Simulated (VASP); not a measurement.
# NaHF2 (R-3m) in VASP: further runs

Runs on NaHF2. Level: r2SCAN. Tasks: single point, relaxation of cell and atoms.

Everything below comes from runs of VASP 6.6.1. Logs are shortened: lines on timing, memory, paths and dates and some standing lists are left out, and cuts for length are marked.

## Step 1: The cell of the first run

It takes space group R-3m (No. 166, trigonal). The conventional cell has a = 3.426 Å, b = 3.426 Å, c = 13.710 Å, α = 90.00°, β = 90.00°, γ = 120.00°. Na (site symmetry -3m) has 6 F at 2.29 Å and 6 H at 3.02 Å within 3.1 Å. H (site symmetry -3m) has 2 F at 1.14 Å within 1.5 Å. Within 1.5 Å of F (site symmetry 3m) lie 1 H at 1.14 Å.

## Step 2: Single point, r2SCAN

File POSCAR:

```
NaHF2
1.0
    1.7131821683      0.9891061860      4.5698744889
   -1.7131821683      0.9891061860      4.5698744889
    0.0000000000     -1.9782123720      4.5698744889
Na H F
1 1 2
Direct
    0.0000000000      0.0000000000      0.0000000000
    0.5000000000      0.5000000000      0.5000000000
    0.4172107046      0.4172107046      0.4172107046
    0.5827892954      0.5827892954      0.5827892954
```

File INCAR.step1:

```
ALGO = Normal ; EDIFF = 1E-4
ENCUT = 520 ; GGA = PE
ISMEAR = 0 ; LASPH = T
LCHARG = F ; LREAL = F
LWAVE = T ; NBANDS = 19
NELM = 80 ; PREC = Accurate
SIGMA = 0.02
```

File INCAR.step2:

```
ALGO = Normal ; EDIFF = 1E-7
ENCUT = 520 ; ISIF = 2
ISMEAR = 0 ; ISTART = 1
LASPH = T ; LCHARG = T
LELF = T ; LMIXTAU = T
LREAL = F ; LVHAR = T
LWAVE = F ; METAGGA = R2SCAN
NBANDS = 19 ; NELM = 80
PREC = Accurate ; SIGMA = 0.02
```

File KPOINTS:

```
k-points
0
Gamma
  6 6 6
```

Potentials or basis: VASP PAW PBE potentials, release 64 (Na_pv, H, F).

Command:

```
cat potpaw_PBE.64/Na_pv/POTCAR potpaw_PBE.64/H/POTCAR potpaw_PBE.64/F/POTCAR > POTCAR
cp INCAR.step1 INCAR
mpirun -np 1 vasp_std > vasp.out
cp INCAR.step2 INCAR
mpirun -np 1 vasp_std > vasp.out
```

OUTCAR:

```text
EDIFF = 1E-7
   ENCUT = 520
   ISIF = 2
   ISMEAR = 0
   ISTART = 1
   LASPH = T
   LREAL = F
   METAGGA = R2SCAN
   NELM = 80
   PREC = Accurate

 ion  position               nearest neighbor table
   1  0.000  0.000  0.000-   4 2.29   3 2.29   4 2.29   4 2.29   3 2.29   3 2.29
   2  0.500  0.500  0.500-   3 1.14   4 1.14
   3  0.417  0.417  0.417-   2 1.14   1 2.29   1 2.29   1 2.29
   4  0.583  0.583  0.583-   2 1.14   1 2.29   1 2.29   1 2.29

  LATTYP: Found a trigonal (rhomboedric) cell.
 ALAT       =     4.9796663576
 COS(alpha) =     0.7632791044

  Lattice vectors:

 A1 = (   1.7131821683,   0.9891061860,   4.5698744889)
 A2 = (  -1.7131821683,   0.9891061860,   4.5698744889)
 A3 = (   0.0000000000,  -1.9782123720,   4.5698744889)

Analysis of symmetry for initial positions (statically):
=====================================================================
 Subroutine PRICEL returns:
 Original cell was already a primitive cell.

 Routine SETGRP: Setting up the symmetry group for a
 trigonal (rhombohedral) supercell.

 Subroutine GETGRP returns: Found 12 space group operations
 (whereof 12 operations were pure point group operations)
 out of a pool of 12 trial point group operations.

The static configuration has the point symmetry D_3d.

Analysis of symmetry for dynamics (positions and initial velocities):
=====================================================================
 Subroutine PRICEL returns:
 Original cell was already a primitive cell.

 Routine SETGRP: Setting up the symmetry group for a
 trigonal (rhombohedral) supercell.

 Subroutine GETGRP returns: Found 12 space group operations
 (whereof 12 operations were pure point group operations)
 out of a pool of 12 trial point group operations.

The dynamic configuration has the point symmetry D_3d.

 Subroutine INISYM returns: Found 12 space group operations
 (whereof 12 operations are pure point group operations),
 and found     1 'primitive' translations

----------------------------------------------------------------------------------------

                                     Primitive cell

  volume of cell :      46.4624

  direct lattice vectors                    reciprocal lattice vectors
     1.713182168  0.989106186  4.569874489     0.291854544  0.168502299  0.072941464
    -1.713182168  0.989106186  4.569874489    -0.291854544  0.168502299  0.072941464
     0.000000000 -1.978212372  4.569874489     0.000000000 -0.337004599  0.072941464

  length of vectors
     4.979666358  4.979666358  4.979666358     0.344808000  0.344808000  0.344808000

  position of ions in fractional coordinates (direct lattice)
     0.000000000  0.000000000  0.000000000
     0.500000000  0.500000000  0.500000000
     0.417210705  0.417210705  0.417210705
     0.582789295  0.582789295  0.582789295

  ion indices of the primitive-cell ions
   primitive index   ion index
                 1           1
                 2           2
                 3           3
                 4           4

----------------------------------------------------------------------------------------

 KPOINTS: k-points

Automatic generation of k-mesh.
 Grid dimensions read from file:
 generate k-points for:    6    6    6

 Generating k-lattice:

  Cartesian coordinates                     Fractional coordinates (reciprocal lattice)
     0.048642424  0.028083717  0.012156911     0.166666667  0.000000000  0.000000000
    -0.048642424  0.028083717  0.012156911     0.000000000  0.166666667  0.000000000
     0.000000000 -0.056167433  0.012156911     0.000000000  0.000000000  0.166666667

  Length of vectors
     0.057468000  0.057468000  0.057468000

  Shift w.r.t. Gamma in fractional coordinates (k-lattice)
     0.000000000  0.000000000  0.000000000

 Subroutine IBZKPT returns following result:
 ===========================================

 Found     32 irreducible k-points:

 Following reciprocal coordinates:
            Coordinates               Weight
  0.000000  0.000000  0.000000      1.000000
  0.166667  0.000000  0.000000      6.000000
  0.333333  0.000000  0.000000      6.000000
  0.500000  0.000000 -0.000000      3.000000
  0.166667  0.166667  0.000000      6.000000
  0.333333  0.166667 -0.000000     12.000000
[... 16 lines left out ...]
  0.500000  0.500000  0.166667      6.000000
 -0.333333  0.500000  0.166667     12.000000
 [... further k-points ...]
   k-points           NKPTS =     32   k-points in BZ     NKDIM =     32   number of bands    NBANDS=     19
   number of dos      NEDOS =    301   number of ions     NIONS =      4
   total plane-waves  NPLWV =  64000
   dimension x,y,z NGX =    40 NGY =   40 NGZ =   40
   dimension x,y,z NGXF=    80 NGYF=   80 NGZF=   80
   ions per type =               1   1   2
   NGX,Y,Z   is equivalent  to a cutoff of  13.35, 13.35, 13.35 a.u.
   NGXF,Y,Z  is equivalent  to a cutoff of  26.71, 26.71, 26.71 a.u.
 SYSTEM =  unknown system
   PREC   = accura    normal or accurate (medium, high low for compatibility)
   ISTART =      1    job   : 0-new  1-cont  2-samecut
   ICHARG =      0    charge: 1-file 2-atom 10-const
   ISPIN  =      1    spin polarized calculation?
   LNONCOLLINEAR =      F non collinear calculations
   LSORBIT =      F    spin-orbit coupling
   LASPH  =      T    aspherical Exc in radial PAW
   ENCUT  =  520.0 eV  38.22 Ry    6.18 a.u.   9.26  9.26  9.26*2*pi/ulx,y,z
   NELM   =     80;   NELMIN=  2; NELMDL=  0     # of ELM steps
   EDIFF  = 0.1E-06   stopping-criterion for ELM
   LREAL  =      F    real-space projection
   EDIFFG = 0.1E-05   stopping-criterion for IOM
   NSW    =      0    number of steps for IOM
   IBRION =     -1    ionic relax: 0-MD 1-quasi-New 2-CG
   NFREE  =      0    steps in history (QN), initial steepest desc. (CG)
   ISIF   =      2    stress and relaxation
   ISYM   =      2    0-nonsym 1-usesym 2-fastsym
   POTIM  = 0.5000    time-step for ionic-motion
   TEBEG  =    0.0;   TEEND  =   0.0 temperature during run
   PSTRESS=    0.0 pullay stress
   NELECT =      22.0000    total number of electrons
   NUPDOWN=      -1.0000    fix difference up-down
   EMIN   =  10.00;   EMAX   =-10.00  energy-range for DOS
   EFERMI =   0.00;   METHOD = LEGACY
   ISMEAR =     0;   SIGMA  =   0.02  broadening in eV -4-tet -1-fermi 0-gaus
   EFERMI_NEDOS =   21; number of points for ismear=-14 and -15
   IALGO  =     38    algorithm
   IMIX   =      4    mixing-type and parameters
     AMIX     =   0.40;   BMIX     =  1.00
     AMIX_MAG =   1.60;   BMIX_MAG =  1.00
  volume/ion in A,a.u.               =      11.62        78.39
  Fermi-wavevector in a.u.,A,eV,Ry     =   1.275993  2.411278 22.152447  1.628159
  Thomas-Fermi vector in A             =   2.408674
   LORBIT       =      0    0 simple, 1 ext, 2 COOP (PROOUT), +10 PAW based schemes
   METAGGA = R2SCAN    functional components
   LHFCALC =     F    Hartree Fock is set to
   AEXX    =    0.0000 exact exchange contribution
   IVDW    =     0    specifies the selected vdW correction
   LEPSILON=     F    determine dielectric tensor
   LRPA    =     F    only Hartree local field effects (RPA)
 non-spin polarized calculation
 Gauss-broadening in eV      SIGMA  =   0.02
  energy-cutoff  :      520.00
  volume of cell :       46.46
 maximum number of plane-waves:      1276
 NGX is ok and might be reduce to    40
   NGX = 19   NGY = 19   NGZ = 19

 number of electron      22.0000005 magnetization

 Free energy of the ion-electron system (eV)
  ---------------------------------------------------
  ext. energy  EPLUGINS =         0.00000000
  ---------------------------------------------------
  free energy    TOTEN  =       -22.78069557 eV

  energy without entropy =      -22.78069557  energy(sigma->0) =      -22.78069557

 E-fermi :  -4.2409     XC(G=0):  -8.7252

 val. band max:       -4.4326160553   @ k =   0.5000   0.5000   0.5000
 cond. band min:       3.3838803316   @ k =   0.0000   0.0000   0.0000
 fundamental gap:      7.8164963870
 Fermi energy:        -4.2409257674

 k-point     1 :       0.0000    0.0000    0.0000
  band No.  band energies     occupation
      1     -26.1359      2.00000
      2     -24.9490      2.00000
      3     -23.2823      2.00000
      4     -23.2823      2.00000
      5     -23.1448      2.00000
      6      -9.5032      2.00000
[... 11 lines left out ...]
     18      18.5553      0.00000
     19      18.5553      0.00000

 k-point     2 :       0.1667    0.0000    0.0000
  band No.  band energies     occupation
      1     -26.1329      2.00000
      2     -24.9138      2.00000
      3     -23.2870      2.00000
      4     -23.2713      2.00000
      5     -23.1826      2.00000
      6      -9.4141      2.00000
[... 11 lines left out ...]
     18      16.6581      0.00000
     19      17.9804      0.00000

 k-point     3 :       0.3333    0.0000    0.0000
  band No.  band energies     occupation
      1     -26.1269      2.00000
      2     -24.8374      2.00000
      3     -23.2965      2.00000
      4     -23.2863      2.00000
      5     -23.2262      2.00000
      6      -9.2293      2.00000
[... 11 lines left out ...]
     18      16.3121      0.00000
     19      17.4457      0.00000

 k-point     4 :       0.5000    0.0000   -0.0000
  band No.  band energies     occupation
      1     -26.1238      2.00000
      2     -24.7961      2.00000
      3     -23.3269      2.00000
      4     -23.3012      2.00000
      5     -23.2181      2.00000
      6      -9.1326      2.00000
[... 11 lines left out ...]
     18      16.3690      0.00000
     19      17.3172      0.00000

 k-point     5 :       0.1667    0.1667    0.0000
  band No.  band energies     occupation
      1     -26.1229      2.00000
      2     -24.9287      2.00000
      3     -23.2871      2.00000
      4     -23.2735      2.00000
      5     -23.1784      2.00000
      6      -9.3741      2.00000
[... 11 lines left out ...]
     18      16.1381      0.00000
     19      18.5418      0.00000

 k-point     6 :       0.3333    0.1667   -0.0000
  band No.  band energies     occupation
      1     -26.1028      2.00000
      2     -24.9039      2.00000
      3     -23.3038      2.00000
      4     -23.2590      2.00000
      5     -23.2108      2.00000
      6      -9.2204      2.00000
[... 11 lines left out ...]
     18      16.5260      0.00000
     19      16.9542      0.00000

 k-point     7 :       0.5000    0.1667    0.0000
  band No.  band energies     occupation
      1     -26.0919      2.00000
      2     -24.8629      2.00000
      3     -23.3219      2.00000
      4     -23.2639      2.00000
      5     -23.2259      2.00000
      6      -9.1037      2.00000
[... 11 lines left out ...]
     18      16.5012      0.00000
     19      17.2647      0.00000

 k-point     8 :      -0.3333    0.1667    0.0000
  band No.  band energies     occupation
      1     -26.1020      2.00000
      2     -24.8473      2.00000
      3     -23.3220      2.00000
      4     -23.2666      2.00000
      5     -23.2257      2.00000
      6      -9.1490      2.00000
[... 256 lines left out ...]
 k-point    20 :       0.5000    0.3333    0.1667
  band No.  band energies     occupation
      1     -26.0591      2.00000
      2     -24.9672      2.00000
      3     -23.3045      2.00000
      4     -23.2626      2.00000
      5     -23.1977      2.00000
      6      -9.0382      2.00000
[... 11 lines left out ...]
     18      16.6270      0.00000
     19      17.4780      0.00000

 k-point    21 :      -0.3333    0.3333    0.1667
  band No.  band energies     occupation
      1     -26.0485      2.00000
      2     -24.9410      2.00000
      3     -23.3222      2.00000
      4     -23.2780      2.00000
      5     -23.1798      2.00000
      6      -9.0293      2.00000
[... 11 lines left out ...]
     18      16.7006      0.00000
     19      17.1843      0.00000

 k-point    22 :      -0.1667    0.3333    0.1667
  band No.  band energies     occupation
      1     -26.0708      2.00000
      2     -24.9083      2.00000
      3     -23.3223      2.00000
      4     -23.2810      2.00000
      5     -23.1815      2.00000
      6      -9.1209      2.00000
[... 11 lines left out ...]
     18      16.2457      0.00000
     19      17.0886      0.00000

 k-point    23 :       0.5000    0.5000    0.1667
  band No.  band energies     occupation
      1     -26.0165      2.00000
      2     -25.0258      2.00000
      3     -23.3024      2.00000
      4     -23.2967      2.00000
      5     -23.1439      2.00000
      6      -8.9881      2.00000
[... 11 lines left out ...]
     18      17.0520      0.00000
     19      17.5678      0.00000

 k-point    24 :      -0.3333    0.5000    0.1667
  band No.  band energies     occupation
      1     -26.0125      2.00000
      2     -25.0051      2.00000
      3     -23.3225      2.00000
      4     -23.2844      2.00000
      5     -23.1454      2.00000
      6      -8.9984      2.00000
[... 11 lines left out ...]
     18      16.8653      0.00000
     19      17.7869      0.00000

 [... further k-points ...]
[... 5 lines left out ...]
  --------------------------------------------------------------------------------------
  -------------------------------------------------------------------------------------
  Total       -0.1791276     -0.1791276      0.1158648      0.0000000      0.0000000      0.0000000
  in kB       -6.1769085     -6.1769085      3.9953982      0.0000000      0.0000000      0.0000000
  external PRESSURE =      -2.7861396 kB  Pullay stress =       0.0000000 kB

 VOLUME and BASIS-vectors are now :
 -----------------------------------------------------------------------------
  energy-cutoff  :      520.00
  volume of cell :       46.46
      direct lattice vectors                 reciprocal lattice vectors
     1.713182168  0.989106186  4.569874489     0.291854544  0.168502299  0.072941464
    -1.713182168  0.989106186  4.569874489    -0.291854544  0.168502299  0.072941464
     0.000000000 -1.978212372  4.569874489     0.000000000 -0.337004599  0.072941464

 POSITION                                       TOTAL-FORCE (eV/Angst)
 -----------------------------------------------------------------------------------
      0.00000      0.00000      0.00000         0.000000     -0.000000     -0.000000
      0.00000      0.00000      6.85481        -0.000000     -0.000000     -0.000000
      0.00000      0.00000      5.71980         0.000000      0.000000     -0.108094
      0.00000      0.00000      7.98982         0.000000     -0.000000      0.108094
 -----------------------------------------------------------------------------------
    total drift:                                0.000000     -0.000000      0.000000

  FREE ENERGIE OF THE ION-ELECTRON SYSTEM (eV)
  ---------------------------------------------------
  free  energy   TOTEN  =       -22.7806955698 eV

  energy  without entropy=      -22.7806955698  energy(sigma->0) =      -22.78069557
```

Wall time 2.8 min (1 thread of Intel Xeon Platinum 8488C (Sapphire Rapids), shared host); peak memory 0.25 GiB.

What came out:

```yaml
Free_energy: -22.7807 eV
Pressure: -0.3 GPa
Largest_force: 0.108 eV/Å
Band_gap_on_the_k_mesh: 7.82 eV (least direct gap 7.91 eV)
```

Forces in eV/Å, atoms in the order of the input:
```
Na   0.000  0.000  0.000
H    0.000  0.000  0.000
F    0.000  0.000 -0.108
F    0.000  0.000  0.108
```

Stress tensor (GPa, compression positive):
```
-0.62  0.00  0.00
 0.00 -0.62  0.00
 0.00  0.00  0.40
```

Levels at points of the mesh, in eV from the valence-band top:
| k point | band 8 | band 9 | band 10 | band 11 | band 12 | band 13 | band 14 | band 15 |
| --- | --- | --- | --- | --- | --- | --- | --- | --- |
| (0.00, 0.00, 0.00) | -0.51 | -0.24 | -0.24 | -0.10 | 7.82 | 14.33 | 15.51 | 18.84 |
| (0.50, 0.00, 0.00) | -0.69 | -0.54 | -0.33 | -0.30 | 12.12 | 12.73 | 16.57 | 16.76 |
| (0.50, 0.50, 0.00) | -0.86 | -0.83 | -0.48 | -0.14 | 12.87 | 13.22 | 14.76 | 15.02 |
| (0.50, 0.50, 0.50) | -0.74 | -0.74 | 0.00 | 0.00 | 9.44 | 11.02 | 17.53 | 20.26 |

Caveat: the PAW data sets were made with another functional, which shifts forces and pressure a little. A k mesh can miss the band edges.

## Step 3: Relaxation of cell and atoms, r2SCAN

This run uses another cell than the first one, of 11.98 Å³/atom.

File POSCAR:

```
NaHF2
1.0
    1.7370000000      1.0028574176      4.5833333333
   -1.7370000000      1.0028574176      4.5833333333
    0.0000000000     -2.0057148352      4.5833333333
Na H F
1 1 2
Direct
    0.0000000000      0.0000000000      0.0000000000
    0.5000000000      0.5000000000      0.5000000000
    0.4176000000      0.4176000000      0.4176000000
    0.5824000000      0.5824000000      0.5824000000
```

File INCAR.step1:

```
SYSTEM = NaHF2
  PREC = Accurate
  ENCUT = 600
  ISMEAR = 0
  SIGMA = 0.02
  LREAL = .FALSE.
  LASPH = .TRUE.
  NELM = 60
  GGA = PE
  ALGO = Normal
  EDIFF = 1E-4
  LWAVE = .TRUE.
  LCHARG = .FALSE.
```

File INCAR.step2:

```
SYSTEM = NaHF2
  PREC = Accurate
  ENCUT = 600
  EDIFF = 1E-6
  ISMEAR = 0
  SIGMA = 0.02
  LREAL = .FALSE.
  LASPH = .TRUE.
  NELM = 60
  ALGO = Normal
  ISIF = 3
  LWAVE = .FALSE.
  LCHARG = .FALSE.
  METAGGA = R2SCAN
  LMIXTAU = .TRUE.
  IBRION = 2
  NSW = 80
  EDIFFG = -0.005
  ISTART = 1
```

File KPOINTS:

```
Automatic mesh
0
G
  6 6 6
  0 0 0
```

Potentials or basis: VASP PAW PBE potentials, release 64 (Na_pv, H, F).

Command:

```
cat potpaw_PBE.64/Na_pv/POTCAR potpaw_PBE.64/H/POTCAR potpaw_PBE.64/F/POTCAR > POTCAR
cp INCAR.step1 INCAR
mpirun -np 1 vasp_std > vasp.out
cp INCAR.step2 INCAR
mpirun -np 1 vasp_std > vasp.out
```

Run time: 31 min. Hardware: 1 thread of Intel Xeon Platinum 8488C (Sapphire Rapids), shared host; peak memory 0.27 GiB.

The run converged. Its results:

* Free energy: -22.7954 eV
* Relaxed volume: 11.41 Å³/atom
* Relaxed cell: a = 4.976 Å, b = 4.976 Å, c = 4.976 Å, α = 39.88°, β = 39.88°, γ = 39.88°
* Space group after relaxing (to 0.1 Å): R-3m (No. 166)
* Energy gained by relaxing: 3.8 meV/atom
* Ionic steps: 23
* Pressure after relaxing: 0.0 GPa
* Band gap on the k mesh: 7.88 eV (least direct gap 7.99 eV)

Forces on the atoms (eV/Å):
```
Na   0.000  0.000  0.000
H    0.000  0.000  0.000
F    0.000  0.000 -0.003
F    0.000  0.000  0.003
```

Step by step:
| step | energy change (eV) | largest force (eV/Å) | pressure (GPa) | volume (Å³) |
| --- | --- | --- | --- | --- |
| 1 | 0.0000 | 0.2425 | -1.19 | 47.90 |
| 2 | -0.0072 | 0.1357 | -1.49 | 47.29 |
| 3 | -0.0074 | 0.1772 | -1.51 | 47.22 |
| 4 | -0.0126 | 0.0994 | -0.72 | 46.44 |
| 5 | -0.0139 | 0.0589 | -0.28 | 46.05 |
| 6 | -0.0135 | 0.0226 | 0.61 | 45.27 |
| 7 | -0.0142 | 0.0328 | 0.01 | 45.80 |
| 8 | -0.0144 | 0.0210 | 0.01 | 45.80 |
| 9 | -0.0147 | 0.0158 | 0.03 | 45.79 |
| 10 | -0.0147 | 0.0910 | 0.08 | 45.77 |
| 11 | -0.0148 | 0.0614 | 0.06 | 45.78 |
| 12 | -0.0149 | 0.0450 | 0.01 | 45.78 |
| 13 | -0.0150 | 0.0026 | -0.12 | 45.79 |
| 14 | -0.0150 | 0.0035 | -0.11 | 45.79 |
| 15 | -0.0150 | 0.0248 | -0.05 | 45.78 |
| 16 | -0.0150 | 0.0068 | -0.11 | 45.79 |
| 17 | -0.0150 | 0.0062 | -0.12 | 45.79 |
| 18 | -0.0150 | 0.0045 | -0.11 | 45.77 |
| 19 | -0.0151 | 0.0011 | -0.07 | 45.73 |
| 20 | -0.0151 | 0.0070 | -0.01 | 45.65 |
| 21 | -0.0151 | 0.0060 | -0.02 | 45.66 |
| 22 | -0.0151 | 0.0064 | -0.04 | 45.65 |
| 23 | -0.0151 | 0.0025 | 0.02 | 45.64 |

Final structure:
```
Na H F
1.0
     1.69721    0.97989    4.57392
    -1.69721    0.97989    4.57392
     0.00000   -1.95977    4.57392
Na H F
1 1 2
Direct
  0.00000 0.00000 0.00000
  0.50000 0.50000 0.50000
  0.41714 0.41714 0.41714
  0.58286 0.58286 0.58286
```

Levels at points of the mesh, in eV from the valence-band top:
```
           k point  band 9  band 10  band 11  band 12  band 13  band 14
(0.00, 0.00, 0.00)   -0.25    -0.25    -0.11     7.88    14.40    15.58
(0.50, 0.00, 0.00)   -0.57    -0.33    -0.32    12.22    12.85    16.63
(0.50, 0.50, 0.00)   -0.86    -0.50    -0.15    12.98    13.34    14.87
(0.50, 0.50, 0.50)   -0.73     0.00     0.00     9.51    11.12    17.51
```

Caveat: the PAW data sets were made with another functional, which shifts forces and pressure a little.
